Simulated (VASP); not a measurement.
# YHg (P4mm) in VASP: further runs, part 2 of 2

VASP 6.6.1.

## Step 4: Single point, PBEsol

The input, INCAR:

```
SYSTEM = YHg
ALGO = Fast
EDIFF = 1E-7
ENCUT = 520
GGA = PS
ISIF = 2
ISMEAR = 0
LASPH = .True.
LCHARG = .False.
LREAL = .False.
LWAVE = .False.
NBANDS = 18
NELM = 60
PREC = Accurate
SIGMA = 0.15
```

The input, KPOINTS:

```
k-points
0
Gamma
  14 14 14
  0 0 0
```

The input, POSCAR:

```
YHg
1.0
    3.6820000000      0.0000000000      0.0000000000
    0.0000000000      3.6820000000      0.0000000000
    0.0000000000      0.0000000000      3.6820000000
Y Hg
1 1
Direct
    0.5000000000      0.5000000000      0.5000000000
   -0.0169744704      0.0000000000      0.0000000000
```

Potentials or basis: VASP PAW PBE potentials, release 64 (Y_sv, Hg).

Run with:

```
cat potpaw_PBE.64/Y_sv/POTCAR potpaw_PBE.64/Hg/POTCAR > POTCAR
mpirun -np 1 vasp_std > vasp.out
```

OUTCAR:

```text
SYSTEM = YHg
   EDIFF = 1E-7
   ENCUT = 520
   GGA = PS
   ISIF = 2
   ISMEAR = 0
   LASPH = .True.
   LREAL = .False.
   NELM = 60
   PREC = Accurate

 ion  position               nearest neighbor table
   1  0.500  0.500  0.500-   2 3.15   2 3.15   2 3.15   2 3.15   2 3.23   2 3.23   2 3.23   2 3.23

   2  0.983  0.000  0.000-   1 3.15   1 3.15   1 3.15   1 3.15   1 3.23   1 3.23   1 3.23   1 3.23

  LATTYP: Found a simple cubic cell.
 ALAT       =     3.6820000000

  Lattice vectors:

 A1 = (   3.6820000000,   0.0000000000,   0.0000000000)
 A2 = (   0.0000000000,   3.6820000000,   0.0000000000)
 A3 = (   0.0000000000,   0.0000000000,   3.6820000000)

Analysis of symmetry for initial positions (statically):
=====================================================================
 Subroutine PRICEL returns:
 Original cell was already a primitive cell.

 Routine SETGRP: Setting up the symmetry group for a
 simple cubic supercell.

 Subroutine GETGRP returns: Found  8 space group operations
 (whereof  8 operations were pure point group operations)
 out of a pool of 48 trial point group operations.

The static configuration has the point symmetry C_4v.

[... 160 lines left out ...]
  energy without entropy =       -8.59617992  energy(sigma->0) =       -8.60753334

 E-fermi :   3.8861     XC(G=0): -10.7513

 val. band max:        3.8672530057   @ k =   0.2857   0.2143   0.2143
 cond. band min:       3.8911111826   @ k =   0.2143   0.2143   0.2143
 fundamental gap:      0.0238581769
 Fermi energy:         3.8860602798

 k-point     1 :       0.0000    0.0000    0.0000
  band No.  band energies     occupation
      1     -39.2046      2.00000
      2     -19.1045      2.00000
      3     -19.1045      2.00000
      4     -19.1032      2.00000
      5      -4.1290      2.00000
      6      -3.8679      2.00000
[... 481 lines left out ...]
      5      -3.7571      2.00000
      6      -3.6224      2.00000
[... 10 lines left out ...]
     17      11.0398      0.00000
     18      11.7467      0.00000

 [... further k-points ...]

------------------------ aborting loop because EDIFF is reached ----------------------------------------

  FORCE on cell =-STRESS in cart. coord.  units (eV):
  Direction    XX          YY          ZZ          XY          YZ          ZX
  --------------------------------------------------------------------------------------
  -------------------------------------------------------------------------------------
  Total       -0.2936728     -0.2820444     -0.2820444      0.0000000      0.0000000      0.0000000
  in kB       -9.4259028     -9.0526715     -9.0526715      0.0000000      0.0000000      0.0000000
  external PRESSURE =      -9.1770820 kB  Pullay stress =       0.0000000 kB

 VOLUME and BASIS-vectors are now :
 -----------------------------------------------------------------------------
  energy-cutoff  :      520.00
  volume of cell :       49.92
      direct lattice vectors                 reciprocal lattice vectors
     3.682000000  0.000000000  0.000000000     0.271591526  0.000000000  0.000000000
     0.000000000  3.682000000  0.000000000     0.000000000  0.271591526  0.000000000
     0.000000000  0.000000000  3.682000000     0.000000000  0.000000000  0.271591526

 POSITION                                       TOTAL-FORCE (eV/Angst)
 -----------------------------------------------------------------------------------
      1.84100      1.84100      1.84100        -0.134834     -0.000000      0.000000
      3.61950      0.00000      0.00000         0.134834      0.000000     -0.000000
 -----------------------------------------------------------------------------------
    total drift:                               -0.000020      0.000000      0.000000

  FREE ENERGIE OF THE ION-ELECTRON SYSTEM (eV)
  ---------------------------------------------------
  free  energy   TOTEN  =        -8.6188867635 eV

  energy  without entropy=       -8.5961799152  energy(sigma->0) =       -8.60753334
```

Wall time 7.2 min (1 thread of Oxide Virtual Turin-like, shared host); peak memory 0.38 GiB.

Results:

```yaml
Free_energy: -8.6189 eV
Pressure: -0.9 GPa
Largest_force: 0.135 eV/Å
```

Forces in eV/Å, atoms in the order of the input:
```
Y   -0.135  0.000  0.000
Hg   0.135  0.000  0.000
```

Levels at points of the mesh, in eV from the Fermi level:
```
           k point  band 7  band 8  band 9  band 10  band 11  band 12  band 13  band 14  band 15  band 16
(0.00, 0.00, 0.00)   -7.75   -7.17   -7.17    -7.17     0.24     0.25     3.81     3.81     3.82     4.46
(0.50, 0.00, 0.00)   -7.28   -7.28   -7.11    -5.00    -3.65     0.02     1.04     1.04     3.58     4.80
(0.00, 0.50, 0.00)   -7.28   -7.28   -7.11    -5.00    -3.66     0.02     1.04     1.05     3.59     4.80
(0.50, 0.50, 0.00)   -7.43   -7.43   -6.76    -4.55    -0.56    -0.55     0.52     2.86     2.87     4.77
(0.00, 0.50, 0.50)   -7.43   -7.43   -6.76    -4.56    -0.55    -0.55     0.51     2.86     2.86     4.77
(0.50, 0.50, 0.50)   -7.49   -6.75   -6.75    -2.13    -2.00    -2.00    -1.80     4.90     4.90     5.38
```

Caveat: the cell differs from its parent crystal (all Hg atoms moved +0.062 Å, as atom 2 towards its neighbour atom 2 (Hg) at 3.682 Å); the PAW data sets were made with another functional, which shifts forces and pressure a little; spin-orbit coupling is left out, which moves the levels of the heavy elements.

## Step 5: Single point, PBEsol

The input, INCAR:

```
SYSTEM = YHg
PREC = Accurate
ENCUT = 520
EDIFF = 1E-6
ISMEAR = 0
SIGMA = 0.15
LREAL = .FALSE.
LASPH = .TRUE.
NELM = 100
ALGO = Fast
ISIF = 2
LWAVE = .FALSE.
LCHARG = .FALSE.
GGA = PS
NBANDS = 18
```

The input, KPOINTS:

```
Automatic mesh
0
G
  14 14 14
  0 0 0
```

Edit POSCAR of step 4 so:

```diff
@@ -9,2 +9,2 @@
     0.5000000000      0.5000000000      0.5000000000
-   -0.0169744704      0.0000000000      0.0000000000
+   -0.0101846822      0.0000000000      0.0000000000
```

Run with:

```
cat potpaw_PBE.64/Y_sv/POTCAR potpaw_PBE.64/Hg/POTCAR > POTCAR
mpirun -np 1 vasp_std > vasp.out
```

It took 7.3 min on 1 thread of Oxide Virtual Turin-like, shared host; peak memory 0.38 GiB.

The run converged. Its results:

- Free energy: -8.6216 eV
- Pressure: -1.0 GPa
- Largest force: 0.081 eV/Å

Forces in eV/Å, atoms in the order of the input:
```
Y   -0.081  0.000  0.000
Hg   0.081  0.000  0.000
```

Levels at points of the mesh, in eV from the Fermi level:
| k point | band 8 | band 9 | band 10 | band 11 | band 12 | band 13 | band 14 | band 15 |
| --- | --- | --- | --- | --- | --- | --- | --- | --- |
| (0.00, 0.00, 0.00) | -7.17 | -7.17 | -7.17 | 0.25 | 0.25 | 3.81 | 3.81 | 3.82 |
| (0.50, 0.00, 0.00) | -7.28 | -7.10 | -5.00 | -3.66 | 0.01 | 1.04 | 1.04 | 3.58 |
| (0.00, 0.50, 0.00) | -7.28 | -7.10 | -5.00 | -3.66 | 0.01 | 1.04 | 1.04 | 3.58 |
| (0.50, 0.50, 0.00) | -7.43 | -6.76 | -4.55 | -0.55 | -0.55 | 0.51 | 2.87 | 2.87 |
| (0.00, 0.50, 0.50) | -7.43 | -6.76 | -4.55 | -0.55 | -0.55 | 0.51 | 2.87 | 2.87 |
| (0.50, 0.50, 0.50) | -6.74 | -6.74 | -2.07 | -2.00 | -2.00 | -1.86 | 4.90 | 4.90 |

Caveat: the cell differs from its parent crystal (all Hg atoms moved +0.037 Å, as atom 2 towards its neighbour atom 2 (Hg) at 3.682 Å); the PAW data sets were made with another functional, which shifts forces and pressure a little; spin-orbit coupling is left out, which moves the levels of the heavy elements.
